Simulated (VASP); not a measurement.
# HfWC2 (R-3m) in VASP: single point with PBEsol

Aim: the single point of HfWC2 with PBEsol.

Everything below comes from runs of VASP 6.6.1. Logs are shortened: lines on timing, memory, paths and dates and some standing lists are left out, and cuts for length are marked.

## Step 1: The cell of the first run

It takes space group R-3m (No. 166, trigonal). Conventional cell: a = 3.189 Å, b = 3.189 Å, c = 14.762 Å, α = 90.00°, β = 90.00°, γ = 120.00°. Within 3.3 Å of Hf (site symmetry -3m) lie 8 C at 2.46 to 3.29 Å and 6 W at 3.07 Å and 6 Hf at 3.19 Å. Within 2.7 Å of W (site symmetry -3m) lie 6 C at 2.02 Å. Within 2.7 Å of C (site symmetry 3m) lie 3 W at 2.02 Å and 3 Hf at 2.46 Å and 3 C at 2.48 Å.

## Step 2: Single point, PBEsol (strained)

Contents of INCAR:

```
SYSTEM = HfWC2
PREC = Accurate ; ENCUT = 520
EDIFF = 1E-7 ; ISMEAR = 0
SIGMA = 0.1 ; LREAL = .False.
LASPH = .True. ; NELM = 100
ALGO = Normal ; ISIF = 2
LWAVE = .False. ; LCHARG = .True.
GGA = PS ; LELF = .True.
LVHAR = .True. ; NBANDS = 24
```

Contents of KPOINTS:

```
regular mesh
0
Gamma
  15 15 15
  0 0 0
```

Contents of POSCAR:

```
HfWC2
1.0
    1.5943201788      0.9204811844      4.9207748463
   -1.5943201788      0.9204811844      4.9207748463
    0.0000000000     -1.8409623687      4.9207748463
Hf W C
1 1 2
Direct
    0.0000000000      0.0000000000      0.0000000000
    0.5000000000      0.5000000000      0.5000000000
    0.2231451503      0.2231451503      0.2231451503
    0.7768548497      0.7768548497      0.7768548497
```

Potentials or basis: VASP PAW PBE potentials, release 64 (Hf_pv, W_sv, C).

Started as:

```
> cat potpaw_PBE.64/Hf_pv/POTCAR potpaw_PBE.64/W_sv/POTCAR potpaw_PBE.64/C/POTCAR > POTCAR
> mpirun -np 1 vasp_std > vasp.out
```

OUTCAR:

```text
SYSTEM = HfWC2
   PREC = Accurate
   ENCUT = 520
   EDIFF = 1E-7
   ISMEAR = 0
   LREAL = .False.
   LASPH = .True.
   NELM = 100
   ISIF = 2
   GGA = PS

 ion  position               nearest neighbor table
   1  0.000  0.000  0.000-   4 2.46   3 2.46   4 2.46   4 2.46   3 2.46   3 2.46   2 3.07   2 3.07
                             2 3.07   2 3.07   2 3.07   2 3.07
   2  0.500  0.500  0.500-   3 2.02   4 2.02   3 2.02   3 2.02   4 2.02   4 2.02   1 3.07   1 3.07
                             1 3.07   1 3.07   1 3.07   1 3.07
   3  0.223  0.223  0.223-   2 2.02   2 2.02   2 2.02   1 2.46   1 2.46   1 2.46
   4  0.777  0.777  0.777-   2 2.02   2 2.02   2 2.02   1 2.46   1 2.46   1 2.46

  LATTYP: Found a trigonal (rhomboedric) cell.
 ALAT       =     5.2538716706
 COS(alpha) =     0.8158286125

  Lattice vectors:

 A1 = (   1.5943201788,   0.9204811844,   4.9207748463)
 A2 = (  -1.5943201788,   0.9204811844,   4.9207748463)
 A3 = (   0.0000000000,  -1.8409623687,   4.9207748463)

Analysis of symmetry for initial positions (statically):
=====================================================================
 Subroutine PRICEL returns:
 Original cell was already a primitive cell.

 Routine SETGRP: Setting up the symmetry group for a
 trigonal (rhombohedral) supercell.

 Subroutine GETGRP returns: Found 12 space group operations
 (whereof 12 operations were pure point group operations)
 out of a pool of 12 trial point group operations.

The static configuration has the point symmetry D_3d.

Analysis of symmetry for dynamics (positions and initial velocities):
=====================================================================
 Subroutine PRICEL returns:
 Original cell was already a primitive cell.

 Routine SETGRP: Setting up the symmetry group for a
 trigonal (rhombohedral) supercell.

 Subroutine GETGRP returns: Found 12 space group operations
 (whereof 12 operations were pure point group operations)
 out of a pool of 12 trial point group operations.

The dynamic configuration has the point symmetry D_3d.

 Subroutine INISYM returns: Found 12 space group operations
 (whereof 12 operations are pure point group operations),
 and found     1 'primitive' translations

----------------------------------------------------------------------------------------

                                     Primitive cell

  volume of cell :      43.3287

  direct lattice vectors                    reciprocal lattice vectors
     1.594320179  0.920481184  4.920774846     0.313613292  0.181064719  0.067740009
    -1.594320179  0.920481184  4.920774846    -0.313613292  0.181064719  0.067740009
     0.000000000 -1.840962369  4.920774846     0.000000000 -0.362129437  0.067740009

  length of vectors
     5.253871671  5.253871671  5.253871671     0.368410692  0.368410692  0.368410692

  position of ions in fractional coordinates (direct lattice)
     0.000000000  0.000000000  0.000000000
     0.500000000  0.500000000  0.500000000
     0.223145150  0.223145150  0.223145150
     0.776854850  0.776854850  0.776854850

  ion indices of the primitive-cell ions
   primitive index   ion index
                 1           1
                 2           2
                 3           3
                 4           4

----------------------------------------------------------------------------------------

 KPOINTS: regular mesh

Automatic generation of k-mesh.
 Grid dimensions read from file:
 generate k-points for:   15   15   15

 Generating k-lattice:

  Cartesian coordinates                     Fractional coordinates (reciprocal lattice)
     0.020907553  0.012070981  0.004516001     0.066666667  0.000000000 -0.000000000
    -0.020907553  0.012070981  0.004516001     0.000000000  0.066666667 -0.000000000
     0.000000000 -0.024141962  0.004516001     0.000000000  0.000000000  0.066666667

  Length of vectors
     0.024560713  0.024560713  0.024560713

  Shift w.r.t. Gamma in fractional coordinates (k-lattice)
     0.000000000  0.000000000  0.000000000

 Subroutine IBZKPT returns following result:
 ===========================================

 Found    344 irreducible k-points:

 Following reciprocal coordinates:
            Coordinates               Weight
  0.000000  0.000000  0.000000      1.000000
  0.066667  0.000000 -0.000000      6.000000
  0.133333 -0.000000  0.000000      6.000000
  0.200000  0.000000 -0.000000      6.000000
  0.266667 -0.000000  0.000000      6.000000
  0.333333 -0.000000 -0.000000      6.000000
[... 16 lines left out ...]
  0.133333  0.133333 -0.000000      6.000000
  0.200000  0.133333 -0.000000     12.000000
 [... further k-points ...]
   k-points           NKPTS =    344   k-points in BZ     NKDIM =    344   number of bands    NBANDS=     24
   number of dos      NEDOS =    301   number of ions     NIONS =      4
   total plane-waves  NPLWV =  64000
   dimension x,y,z NGX =    40 NGY =   40 NGZ =   40
   dimension x,y,z NGXF=    80 NGYF=   80 NGZF=   80
   ions per type =               1   1   2
   NGX,Y,Z   is equivalent  to a cutoff of  12.66, 12.66, 12.66 a.u.
   NGXF,Y,Z  is equivalent  to a cutoff of  25.31, 25.31, 25.31 a.u.
 SYSTEM =  HfWC2
   PREC   = accura    normal or accurate (medium, high low for compatibility)
   ISTART =      0    job   : 0-new  1-cont  2-samecut
   ICHARG =      2    charge: 1-file 2-atom 10-const
   ISPIN  =      1    spin polarized calculation?
   LNONCOLLINEAR =      F non collinear calculations
   LSORBIT =      F    spin-orbit coupling
   LASPH  =      T    aspherical Exc in radial PAW
   ENCUT  =  520.0 eV  38.22 Ry    6.18 a.u.   9.77  9.77  9.77*2*pi/ulx,y,z
   NELM   =    100;   NELMIN=  2; NELMDL= -5     # of ELM steps
   EDIFF  = 0.1E-06   stopping-criterion for ELM
   LREAL  =      F    real-space projection
   EDIFFG = 0.1E-05   stopping-criterion for IOM
   NSW    =      0    number of steps for IOM
   IBRION =     -1    ionic relax: 0-MD 1-quasi-New 2-CG
   NFREE  =      0    steps in history (QN), initial steepest desc. (CG)
   ISIF   =      2    stress and relaxation
   ISYM   =      2    0-nonsym 1-usesym 2-fastsym
   POTIM  = 0.5000    time-step for ionic-motion
   TEBEG  =    0.0;   TEEND  =   0.0 temperature during run
   PSTRESS=    0.0 pullay stress
   NELECT =      32.0000    total number of electrons
   NUPDOWN=      -1.0000    fix difference up-down
   EMIN   =  10.00;   EMAX   =-10.00  energy-range for DOS
   EFERMI =   0.00;   METHOD = LEGACY
   ISMEAR =     0;   SIGMA  =   0.10  broadening in eV -4-tet -1-fermi 0-gaus
   EFERMI_NEDOS =   21; number of points for ismear=-14 and -15
   IALGO  =     38    algorithm
   IMIX   =      4    mixing-type and parameters
     AMIX     =   0.40;   BMIX     =  1.00
     AMIX_MAG =   1.60;   BMIX_MAG =  1.00
  volume/ion in A,a.u.               =      10.83        73.10
  Fermi-wavevector in a.u.,A,eV,Ry     =   1.479789  2.796395 29.793699  2.189775
  Thomas-Fermi vector in A             =   2.593903
   LORBIT       =      0    0 simple, 1 ext, 2 COOP (PROOUT), +10 PAW based schemes
   GGA     = PS    functional components
   LHFCALC =     F    Hartree Fock is set to
   AEXX    =    0.0000 exact exchange contribution
   IVDW    =     0    specifies the selected vdW correction
   LEPSILON=     F    determine dielectric tensor
   LRPA    =     F    only Hartree local field effects (RPA)
 non-spin polarized calculation
 Gauss-broadening in eV      SIGMA  =   0.10
  energy-cutoff  :      520.00
  volume of cell :       43.33
 maximum number of plane-waves:      1188
   NGX = 19   NGY = 19   NGZ = 19

 number of electron      32.0000001 magnetization

 Free energy of the ion-electron system (eV)
  ---------------------------------------------------
  ext. energy  EPLUGINS =         0.00000000
  ---------------------------------------------------
  free energy    TOTEN  =       -42.97254213 eV

  energy without entropy =      -42.96580749  energy(sigma->0) =      -42.96917481

 E-fermi :   9.9989     XC(G=0): -13.3861

 val. band max:        9.9972988185   @ k =   0.3333   0.2667   0.2667
 cond. band min:      10.0096551477   @ k =   0.4667   0.4000   0.4000
 fundamental gap:      0.0123563291
 Fermi energy:         9.9989093905

 k-point     1 :       0.0000    0.0000    0.0000
  band No.  band energies     occupation
      1     -64.8539      2.00000
      2     -29.2444      2.00000
      3     -29.2444      2.00000
      4     -29.0864      2.00000
      5     -21.0593      2.00000
      6     -20.5651      2.00000
[... 16 lines left out ...]
     23      14.0958      0.00000
     24      16.5111      0.00000

 k-point     2 :       0.0667    0.0000   -0.0000
  band No.  band energies     occupation
      1     -64.8530      2.00000
      2     -29.2641      2.00000
      3     -29.2490      2.00000
      4     -29.0832      2.00000
      5     -21.0560      2.00000
      6     -20.5943      2.00000
[... 16 lines left out ...]
     23      14.1840      0.00000
     24      16.5921      0.00000

 k-point     3 :       0.1333   -0.0000    0.0000
  band No.  band energies     occupation
      1     -64.8505      2.00000
      2     -29.3194      2.00000
      3     -29.2621      2.00000
      4     -29.0742      2.00000
      5     -21.0465      2.00000
      6     -20.6759      2.00000
[... 16 lines left out ...]
     23      14.6114      0.00000
     24      16.6034      0.00000

 k-point     4 :       0.2000    0.0000   -0.0000
  band No.  band energies     occupation
      1     -64.8469      2.00000
      2     -29.3999      2.00000
      3     -29.2812      2.00000
      4     -29.0609      2.00000
      5     -21.0325      2.00000
      6     -20.7938      2.00000
[... 16 lines left out ...]
     23      15.1424      0.00000
     24      16.3700      0.00000

 k-point     5 :       0.2667   -0.0000    0.0000
  band No.  band energies     occupation
      1     -64.8428      2.00000
      2     -29.4908      2.00000
      3     -29.3031      2.00000
      4     -29.0456      2.00000
      5     -21.0162      2.00000
      6     -20.9260      2.00000
[... 451 lines left out ...]
 k-point    22 :      -0.0667    0.0667    0.0000
  band No.  band energies     occupation
      1     -64.8513      2.00000
      2     -29.3009      2.00000
      3     -29.2585      2.00000
      4     -29.0773      2.00000
      5     -21.0489      2.00000
      6     -20.6488      2.00000
[... 16 lines left out ...]
     23      14.3724      0.00000
     24      16.6283      0.00000

 k-point    23 :       0.1333    0.1333   -0.0000
  band No.  band energies     occupation
      1     -64.8506      2.00000
      2     -29.3194      2.00000
      3     -29.2622      2.00000
      4     -29.0738      2.00000
      5     -21.0484      2.00000
      6     -20.6757      2.00000
[... 16 lines left out ...]
     23      14.4236      0.00000
     24      16.7451      0.00000

 k-point    24 :       0.2000    0.1333   -0.0000
  band No.  band energies     occupation
      1     -64.8483      2.00000
      2     -29.3672      2.00000
      3     -29.2765      2.00000
      4     -29.0655      2.00000
      5     -21.0398      2.00000
      6     -20.7451      2.00000
[... 16 lines left out ...]
     23      15.0196      0.00000
     24      16.6118      0.00000

 [... further k-points ...]
[... 5 lines left out ...]
  --------------------------------------------------------------------------------------
  -------------------------------------------------------------------------------------
  Total        7.2184330      7.2184330      8.3045232      0.0000000      0.0000000      0.0000000
  in kB      266.9182750    266.9182750    307.0789736      0.0000000      0.0000000      0.0000000
  external PRESSURE =     280.3051745 kB  Pullay stress =       0.0000000 kB

 VOLUME and BASIS-vectors are now :
 -----------------------------------------------------------------------------
  energy-cutoff  :      520.00
  volume of cell :       43.33
      direct lattice vectors                 reciprocal lattice vectors
     1.594320179  0.920481184  4.920774846     0.313613292  0.181064719  0.067740009
    -1.594320179  0.920481184  4.920774846    -0.313613292  0.181064719  0.067740009
     0.000000000 -1.840962369  4.920774846     0.000000000 -0.362129437  0.067740009

 POSITION                                       TOTAL-FORCE (eV/Angst)
 -----------------------------------------------------------------------------------
      0.00000      0.00000      0.00000         0.000000     -0.000000      0.000000
      0.00000      0.00000      7.38116         0.000000     -0.000000      0.000000
      0.00000      0.00000      3.29414         0.000000      0.000000      7.532702
      0.00000      0.00000     11.46818         0.000000     -0.000000     -7.532702
 -----------------------------------------------------------------------------------
    total drift:                               -0.000000      0.000000      0.000000

  FREE ENERGIE OF THE ION-ELECTRON SYSTEM (eV)
  ---------------------------------------------------
  free  energy   TOTEN  =       -42.9725421335 eV

  energy  without entropy=      -42.9658074906  energy(sigma->0) =      -42.96917481
```

It took 8.8 min on 1 thread of Intel Xeon Platinum 8488C (Sapphire Rapids), shared host; peak memory 0.52 GiB.

Results:

```
Free energy            : -42.9725 eV
Pressure               : 28.0 GPa
Largest force          : 7.533 eV/Å
Band gap on the k mesh : zero (bands 16 and 17 overlap by 1.61 eV)
```

Forces in eV/Å, atoms in the order of the input:
```
Hf   0.000  0.000  0.000
W    0.000  0.000  0.000
C    0.000  0.000  7.533
C    0.000  0.000 -7.533
```

Stress tensor (GPa, compression positive):
```
26.69  0.00  0.00
 0.00 26.69  0.00
 0.00  0.00 30.71
```

Caveat: the cell differs from its parent crystal (strained); the cell stands under pressure; the PAW data sets were made with another functional, which shifts forces and pressure a little; spin-orbit coupling is left out, which moves the levels of the heavy elements.
